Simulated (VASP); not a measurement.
# H4BrN (P-43m) in VASP: a series of runs

Runs on H4BrN. Level: PBEsol. Tasks: single point, relaxation of cell and atoms.

Everything below comes from runs of VASP 6.6.1. Logs are shortened: lines on timing, memory, paths and dates and some standing lists are left out, and cuts for length are marked.

## Step 1: The cell of the first run

It takes space group P-43m (No. 215, cubic). Conventional cell: a = 4.048 Å, b = 4.048 Å, c = 4.048 Å, α = 90.00°, β = 90.00°, γ = 90.00°. H (site symmetry 3m) has 1 N at 1.05 Å within 1.4 Å. Within 3.6 Å of Br (site symmetry -43m) lie 16 H at 2.46 to 3.31 Å and 8 N at 3.51 Å. N (site symmetry -43m) has 4 H at 1.05 Å within 1.4 Å.

## Step 2: Single point, PBEsol (11.06 Å³/atom)

INCAR

```
SYSTEM = H4BrN
ALGO = Normal
EDIFF = 1E-6
ENCUT = 600
GGA = PS
GGA_COMPAT = .False.
ISIF = 2
ISMEAR = 0
LASPH = .True.
LCHARG = .False.
LREAL = .False.
LWAVE = .False.
NBANDS = 17
NELM = 120
PREC = Accurate
SIGMA = 0.02
```

KPOINTS

```
k-points
0
Gamma
  6 6 6
  0 0 0
```

POSCAR

```
H4BrN
1.0
    4.0482029973      0.0000000000      0.0000000000
    0.0000000000      4.0482029973      0.0000000000
    0.0000000000      0.0000000000      4.0482029973
H Br N
4 1 1
Direct
    0.1492623078      0.1492623078      0.1492623078
    0.1492623078      0.8507376922      0.8507376922
    0.8507376922      0.8507376922      0.1492623078
    0.8507376922      0.1492623078      0.8507376922
    0.5000000000      0.5000000000      0.5000000000
    0.0000000000      0.0000000000      0.0000000000
```

Potentials or basis: VASP PAW PBE potentials, release 64 (H, Br, N).

Command:

```sh
> cat potpaw_PBE.64/H/POTCAR potpaw_PBE.64/Br/POTCAR potpaw_PBE.64/N/POTCAR > POTCAR
> mpirun -np 1 vasp_std > vasp.out
```

OUTCAR:

```text
SYSTEM = H4BrN
   EDIFF = 1E-6
   ENCUT = 600
   GGA = PS
   ISIF = 2
   ISMEAR = 0
   LASPH = .True.
   LREAL = .False.
   NELM = 120
   PREC = Accurate

 ion  position               nearest neighbor table
   1  0.149  0.149  0.149-   6 1.05
   2  0.149  0.851  0.851-   6 1.05
   3  0.851  0.851  0.149-   6 1.05
   4  0.851  0.149  0.851-   6 1.05
   5  0.500  0.500  0.500-
   6  0.000  0.000  0.000-   1 1.05   2 1.05   3 1.05   4 1.05

  LATTYP: Found a simple cubic cell.
 ALAT       =     4.0482029973

  Lattice vectors:

 A1 = (   4.0482029973,   0.0000000000,   0.0000000000)
 A2 = (   0.0000000000,   4.0482029973,   0.0000000000)
 A3 = (   0.0000000000,   0.0000000000,   4.0482029973)

Analysis of symmetry for initial positions (statically):
=====================================================================
 Subroutine PRICEL returns:
 Original cell was already a primitive cell.

 Routine SETGRP: Setting up the symmetry group for a
 simple cubic supercell.

 Subroutine GETGRP returns: Found 24 space group operations
 (whereof 24 operations were pure point group operations)
 out of a pool of 48 trial point group operations.

The static configuration has the point symmetry T_d .

Analysis of symmetry for dynamics (positions and initial velocities):
=====================================================================
 Subroutine PRICEL returns:
 Original cell was already a primitive cell.

 Routine SETGRP: Setting up the symmetry group for a
 simple cubic supercell.

 Subroutine GETGRP returns: Found 24 space group operations
 (whereof 24 operations were pure point group operations)
 out of a pool of 48 trial point group operations.

The dynamic configuration has the point symmetry T_d .

 Subroutine INISYM returns: Found 24 space group operations
 (whereof 24 operations are pure point group operations),
 and found     1 'primitive' translations

----------------------------------------------------------------------------------------

                                     Primitive cell

  volume of cell :      66.3417

  direct lattice vectors                    reciprocal lattice vectors
     4.048202997  0.000000000  0.000000000     0.247023186  0.000000000  0.000000000
     0.000000000  4.048202997  0.000000000     0.000000000  0.247023186  0.000000000
     0.000000000  0.000000000  4.048202997     0.000000000  0.000000000  0.247023186

  length of vectors
     4.048202997  4.048202997  4.048202997     0.247023186  0.247023186  0.247023186

  position of ions in fractional coordinates (direct lattice)
     0.149262308  0.149262308  0.149262308
     0.149262308  0.850737692  0.850737692
     0.850737692  0.850737692  0.149262308
     0.850737692  0.149262308  0.850737692
     0.500000000  0.500000000  0.500000000
     0.000000000  0.000000000  0.000000000

  ion indices of the primitive-cell ions
   primitive index   ion index
                 1           1
                 2           2
                 3           3
                 4           4
                 5           5
                 6           6

----------------------------------------------------------------------------------------

 KPOINTS: k-points

Automatic generation of k-mesh.
 Grid dimensions read from file:
 generate k-points for:    6    6    6

 Generating k-lattice:

  Cartesian coordinates                     Fractional coordinates (reciprocal lattice)
     0.041170531  0.000000000  0.000000000     0.166666667  0.000000000  0.000000000
     0.000000000  0.041170531  0.000000000     0.000000000  0.166666667  0.000000000
     0.000000000  0.000000000  0.041170531     0.000000000  0.000000000  0.166666667

  Length of vectors
     0.041170531  0.041170531  0.041170531

  Shift w.r.t. Gamma in fractional coordinates (k-lattice)
     0.000000000  0.000000000  0.000000000

 Subroutine IBZKPT returns following result:
 ===========================================

 Found     20 irreducible k-points:

 Following reciprocal coordinates:
            Coordinates               Weight
  0.000000  0.000000  0.000000      1.000000
  0.166667  0.000000  0.000000      6.000000
  0.333333  0.000000  0.000000      6.000000
  0.500000  0.000000  0.000000      3.000000
  0.166667  0.166667  0.000000     12.000000
  0.333333  0.166667  0.000000     24.000000
[... 12 lines left out ...]
  0.500000  0.500000  0.333333      6.000000
  0.500000  0.500000  0.500000      1.000000
   k-points           NKPTS =     20   k-points in BZ     NKDIM =     20   number of bands    NBANDS=     17
   number of dos      NEDOS =    301   number of ions     NIONS =      6
   total plane-waves  NPLWV =  32768
   dimension x,y,z NGX =    32 NGY =   32 NGZ =   32
   dimension x,y,z NGXF=    64 NGYF=   64 NGZF=   64
   ions per type =               4   1   1
   NGX,Y,Z   is equivalent  to a cutoff of  13.14, 13.14, 13.14 a.u.
   NGXF,Y,Z  is equivalent  to a cutoff of  26.28, 26.28, 26.28 a.u.
 SYSTEM =  H4BrN
   PREC   = accura    normal or accurate (medium, high low for compatibility)
   ISTART =      0    job   : 0-new  1-cont  2-samecut
   ICHARG =      2    charge: 1-file 2-atom 10-const
   ISPIN  =      1    spin polarized calculation?
   LNONCOLLINEAR =      F non collinear calculations
   LSORBIT =      F    spin-orbit coupling
   LASPH  =      T    aspherical Exc in radial PAW
   ENCUT  =  600.0 eV  44.10 Ry    6.64 a.u.   8.09  8.09  8.09*2*pi/ulx,y,z
   NELM   =    120;   NELMIN=  2; NELMDL= -5     # of ELM steps
   EDIFF  = 0.1E-05   stopping-criterion for ELM
   LREAL  =      F    real-space projection
   EDIFFG = 0.1E-04   stopping-criterion for IOM
   NSW    =      0    number of steps for IOM
   IBRION =     -1    ionic relax: 0-MD 1-quasi-New 2-CG
   NFREE  =      0    steps in history (QN), initial steepest desc. (CG)
   ISIF   =      2    stress and relaxation
   ISYM   =      2    0-nonsym 1-usesym 2-fastsym
   POTIM  = 0.5000    time-step for ionic-motion
   TEBEG  =    0.0;   TEEND  =   0.0 temperature during run
   PSTRESS=    0.0 pullay stress
   NELECT =      16.0000    total number of electrons
   NUPDOWN=      -1.0000    fix difference up-down
   EMIN   =  10.00;   EMAX   =-10.00  energy-range for DOS
   EFERMI =   0.00;   METHOD = LEGACY
   ISMEAR =     0;   SIGMA  =   0.02  broadening in eV -4-tet -1-fermi 0-gaus
   EFERMI_NEDOS =   21; number of points for ismear=-14 and -15
   IALGO  =     38    algorithm
   IMIX   =      4    mixing-type and parameters
     AMIX     =   0.40;   BMIX     =  1.00
     AMIX_MAG =   1.60;   BMIX_MAG =  1.00
  volume/ion in A,a.u.               =      11.06        74.62
  Fermi-wavevector in a.u.,A,eV,Ry     =   1.019027  1.925683 14.128520  1.038417
  Thomas-Fermi vector in A             =   2.152518
   LORBIT       =      0    0 simple, 1 ext, 2 COOP (PROOUT), +10 PAW based schemes
   GGA     = PS    functional components
   LHFCALC =     F    Hartree Fock is set to
   AEXX    =    0.0000 exact exchange contribution
   IVDW    =     0    specifies the selected vdW correction
   LEPSILON=     F    determine dielectric tensor
   LRPA    =     F    only Hartree local field effects (RPA)
 non-spin polarized calculation
 Gauss-broadening in eV      SIGMA  =   0.02
  energy-cutoff  :      600.00
  volume of cell :       66.34
 maximum number of plane-waves:      2272
   NGX = 17   NGY = 17   NGZ = 17

 number of electron      15.9999996 magnetization

 Free energy of the ion-electron system (eV)
  ---------------------------------------------------
  ext. energy  EPLUGINS =         0.00000000
  ---------------------------------------------------
  free energy    TOTEN  =       -27.12986557 eV

  energy without entropy =      -27.12986557  energy(sigma->0) =      -27.12986557

 E-fermi :  -0.5306     XC(G=0):  -8.2907

 val. band max:       -0.6426067542   @ k =   0.5000   0.5000   0.0000
 cond. band min:       3.2901836640   @ k =   0.0000   0.0000   0.0000
 fundamental gap:      3.9327904182
 Fermi energy:        -0.5306476482

 k-point     1 :       0.0000    0.0000    0.0000
  band No.  band energies     occupation
      1     -18.6515      2.00000
      2     -13.2657      2.00000
      3      -7.9680      2.00000
      4      -7.9680      2.00000
      5      -7.9680      2.00000
      6      -0.7162      2.00000
[... 9 lines left out ...]
     16      13.6826      0.00000
     17      13.6826      0.00000

 k-point     2 :       0.1667    0.0000    0.0000
  band No.  band energies     occupation
      1     -18.6321      2.00000
      2     -13.2748      2.00000
      3      -7.9926      2.00000
      4      -7.9484      2.00000
      5      -7.9484      2.00000
      6      -1.2696      2.00000
[... 9 lines left out ...]
     16      12.7777      0.00000
     17      12.7779      0.00000

 k-point     3 :       0.3333    0.0000    0.0000
  band No.  band energies     occupation
      1     -18.5928      2.00000
      2     -13.2958      2.00000
      3      -8.0300      2.00000
      4      -7.9086      2.00000
      5      -7.9086      2.00000
      6      -2.1022      2.00000
[... 9 lines left out ...]
     16      11.5926      0.00000
     17      11.5926      0.00000

 k-point     4 :       0.5000    0.0000    0.0000
  band No.  band energies     occupation
      1     -18.5728      2.00000
      2     -13.3076      2.00000
      3      -8.0425      2.00000
      4      -7.8886      2.00000
      5      -7.8886      2.00000
      6      -2.4477      2.00000
[... 9 lines left out ...]
     16      11.0965      0.00000
     17      11.0965      0.00000
[... 263 lines left out ...]
      1     -18.4999      2.00000
      2     -13.0549      2.00000
      3      -8.2352      2.00000
      4      -8.1370      2.00000
      5      -8.1127      2.00000
      6      -1.9007      2.00000
[... 9 lines left out ...]
     16      13.3089      0.00000
     17      15.1892      0.00000

 k-point    19 :       0.5000    0.5000    0.3333
  band No.  band energies     occupation
      1     -18.4883      2.00000
      2     -13.0150      2.00000
      3      -8.2243      2.00000
      4      -8.2243      2.00000
      5      -8.0910      2.00000
      6      -1.9256      2.00000
[... 9 lines left out ...]
     16      14.4233      0.00000
     17      16.3632      0.00000

 k-point    20 :       0.5000    0.5000    0.5000
  band No.  band energies     occupation
      1     -18.4773      2.00000
      2     -12.9785      2.00000
      3      -8.1853      2.00000
      4      -8.1853      2.00000
      5      -8.1853      2.00000
      6      -2.0224      2.00000
[... 9 lines left out ...]
     16      16.1371      0.00000
     17      16.4948      0.00000

------------------------ aborting loop because EDIFF is reached ----------------------------------------

  FORCE on cell =-STRESS in cart. coord.  units (eV):
  Direction    XX          YY          ZZ          XY          YZ          ZX
  --------------------------------------------------------------------------------------
  -------------------------------------------------------------------------------------
  Total       -0.5204586     -0.5204586     -0.5204586     -0.0000000     -0.0000000      0.0000000
  in kB      -12.5692661    -12.5692661    -12.5692661     -0.0000000     -0.0000000      0.0000000
  external PRESSURE =     -12.5692661 kB  Pullay stress =       0.0000000 kB

 VOLUME and BASIS-vectors are now :
 -----------------------------------------------------------------------------
  energy-cutoff  :      600.00
  volume of cell :       66.34
      direct lattice vectors                 reciprocal lattice vectors
     4.048202997  0.000000000  0.000000000     0.247023186  0.000000000  0.000000000
     0.000000000  4.048202997  0.000000000     0.000000000  0.247023186  0.000000000
     0.000000000  0.000000000  4.048202997     0.000000000  0.000000000  0.247023186

 POSITION                                       TOTAL-FORCE (eV/Angst)
 -----------------------------------------------------------------------------------
      0.60424      0.60424      0.60424         0.008093      0.008093      0.008093
      0.60424      3.44396      3.44396         0.008093     -0.008093     -0.008093
      3.44396      3.44396      0.60424        -0.008093     -0.008093      0.008093
      3.44396      0.60424      3.44396        -0.008093      0.008093     -0.008093
      2.02410      2.02410      2.02410        -0.000000      0.000000      0.000000
      0.00000      0.00000      0.00000        -0.000000     -0.000000      0.000000
 -----------------------------------------------------------------------------------
    total drift:                                0.000000      0.000000     -0.000000

  FREE ENERGIE OF THE ION-ELECTRON SYSTEM (eV)
  ---------------------------------------------------
  free  energy   TOTEN  =       -27.1298655718 eV

  energy  without entropy=      -27.1298655718  energy(sigma->0) =      -27.12986557
```

Wall time 27 s (1 thread of Intel Xeon 8259CL, shared host); peak memory 0.19 GiB.

Results:

```
Free energy            : -27.1299 eV
Pressure               : -1.3 GPa
Largest force          : 0.014 eV/Å
Band gap on the k mesh : 3.93 eV (least direct gap 4.01 eV)
```

Forces on the atoms (eV/Å):
```
H    0.008  0.008  0.008
H    0.008 -0.008 -0.008
H   -0.008 -0.008  0.008
H   -0.008  0.008 -0.008
Br   0.000  0.000  0.000
N    0.000  0.000  0.000
```

Levels at points of the mesh, in eV from the valence-band top:
```csv
k point,band 4,band 5,band 6,band 7,band 8,band 9,band 10,band 11,band 12,band 13
"(0.00, 0.00, 0.00)",-7.33,-7.33,-0.07,-0.07,-0.07,3.93,6.83,6.83,9.53,9.53
"(0.50, 0.00, 0.00)",-7.25,-7.25,-1.81,-0.20,-0.20,6.80,7.82,8.84,9.26,9.26
"(0.50, 0.50, 0.00)",-7.69,-7.16,-1.00,-1.00,0.00,5.47,6.36,7.89,7.89,10.53
"(0.50, 0.50, 0.50)",-7.54,-7.54,-1.38,-1.38,-1.38,7.69,7.69,7.69,9.87,9.90
```

Caveat: the PAW data sets were made with another functional, which shifts forces and pressure a little. A k mesh can miss the band edges.

## Step 3: Relaxation of cell and atoms, PBEsol

This run uses another cell than the first one, of 10.67 Å³/atom.

INCAR

```
ALGO     = Normal         # electronic algorithm
EDIFF    = 1E-7           # SCF threshold, eV
EDIFFG   = -0.005         # ionic threshold
ENCUT    = 600            # plane-wave cutoff, eV
GGA      = PS             # functional
GGA_COMPAT= False        
IBRION   = 2              # ionic algorithm
ISIF     = 3              # what is computed and relaxed
ISMEAR   = 0              # smearing method
LASPH    = True           # aspherical terms in the spheres
LCHARG   = False          # write CHGCAR
LREAL    = False          # projectors in reciprocal space
LWAVE    = False          # write WAVECAR
NELM     = 120            # most SCF steps
NELMIN   = 4            
NSW      = 100            # ionic steps
PREC     = Accurate       # precision mode
SIGMA    = 0.02           # smearing width, eV
```

KPOINTS

```
k-points
0
Gamma
  6 6 6
```

POSCAR

```
H4BrN
1.0
    4.0000000000      0.0000000000      0.0000000000
    0.0000000000      4.0000000000      0.0000000000
    0.0000000000      0.0000000000      4.0000000000
H Br N
4 1 1
Direct
    0.1480000000      0.1480000000      0.1480000000
    0.1480000000      0.8520000000      0.8520000000
    0.8520000000      0.8520000000      0.1480000000
    0.8520000000      0.1480000000      0.8520000000
    0.5000000000      0.5000000000      0.5000000000
    0.0000000000      0.0000000000      0.0000000000
```

Potentials or basis: VASP PAW PBE potentials, release 64 (H, Br, N).

Command:

```sh
> cat potpaw_PBE.64/H/POTCAR potpaw_PBE.64/Br/POTCAR potpaw_PBE.64/N/POTCAR > POTCAR
> mpirun -np 1 vasp_std > vasp.out
```

Wall time 2.6 min (1 thread of Intel Xeon 8259CL, shared host); peak memory 0.19 GiB.

It converged, with:

```
Free energy                           : -27.1465 eV
Relaxed volume                        : 10.36 Å³/atom
Relaxed cell                          : a = 3.961 Å, b = 3.961 Å, c = 3.961 Å, α = 90.00°, β = 90.00°, γ = 90.00°
Space group after relaxing (to 0.1 Å) : P-43m (No. 215)
Energy gained by relaxing             : 6.4 meV/atom
Ionic steps                           : 10
Pressure after relaxing               : 0.0 GPa
Band gap on the k mesh                : 4.20 eV (least direct gap 4.25 eV)
```

The path:
```tsv
step	energy change (eV)	largest force (eV/Å)	pressure (GPa)	volume (Å³)
1	0.0000	0.8067	2.15	64.00
2	0.0115	0.7706	-3.82	65.34
3	-0.0316	0.0332	-0.72	64.60
4	-0.0316	0.0475	-0.66	64.59
5	-0.0334	0.0450	-0.56	64.22
6	-0.0372	0.0386	-0.23	63.13
7	-0.0367	0.0288	0.57	60.99
8	-0.0383	0.0358	0.13	62.15
9	-0.0378	0.1031	-0.40	62.18
10	-0.0384	0.0001	-0.01	62.16
```

Final structure:
```yaml
crystal:
  lattice:
    - [3.96121, 0.00000, 0.00000]
    - [0.00000, 3.96121, 0.00000]
    - [0.00000, 0.00000, 3.96121]
  atoms:
    - { symbol: H, position: [0.15268, 0.15268, 0.15268] }
    - { symbol: H, position: [0.15268, 0.84732, 0.84732] }
    - { symbol: H, position: [0.84732, 0.84732, 0.15268] }
    - { symbol: H, position: [0.84732, 0.15268, 0.84732] }
    - { symbol: Br, position: [0.50000, 0.50000, 0.50000] }
    - { symbol: N, position: [0.00000, 0.00000, 0.00000] }
```

Levels at points of the mesh, in eV from the valence-band top:
| k point | band 5 | band 6 | band 7 | band 8 | band 9 | band 10 | band 11 | band 12 |
| --- | --- | --- | --- | --- | --- | --- | --- | --- |
| (0.00, 0.00, 0.00) | -7.18 | -0.04 | -0.04 | -0.04 | 4.20 | 6.80 | 6.80 | 9.75 |
| (0.50, 0.00, 0.00) | -7.07 | -1.97 | -0.22 | -0.22 | 7.12 | 8.29 | 8.86 | 9.44 |
| (0.50, 0.50, 0.00) | -6.96 | -1.02 | -1.02 | 0.00 | 5.57 | 6.47 | 7.97 | 7.97 |
| (0.50, 0.50, 0.50) | -7.43 | -1.53 | -1.53 | -1.53 | 7.91 | 7.91 | 7.91 | 10.31 |

Caveat: the PAW data sets were made with another functional, which shifts forces and pressure a little.
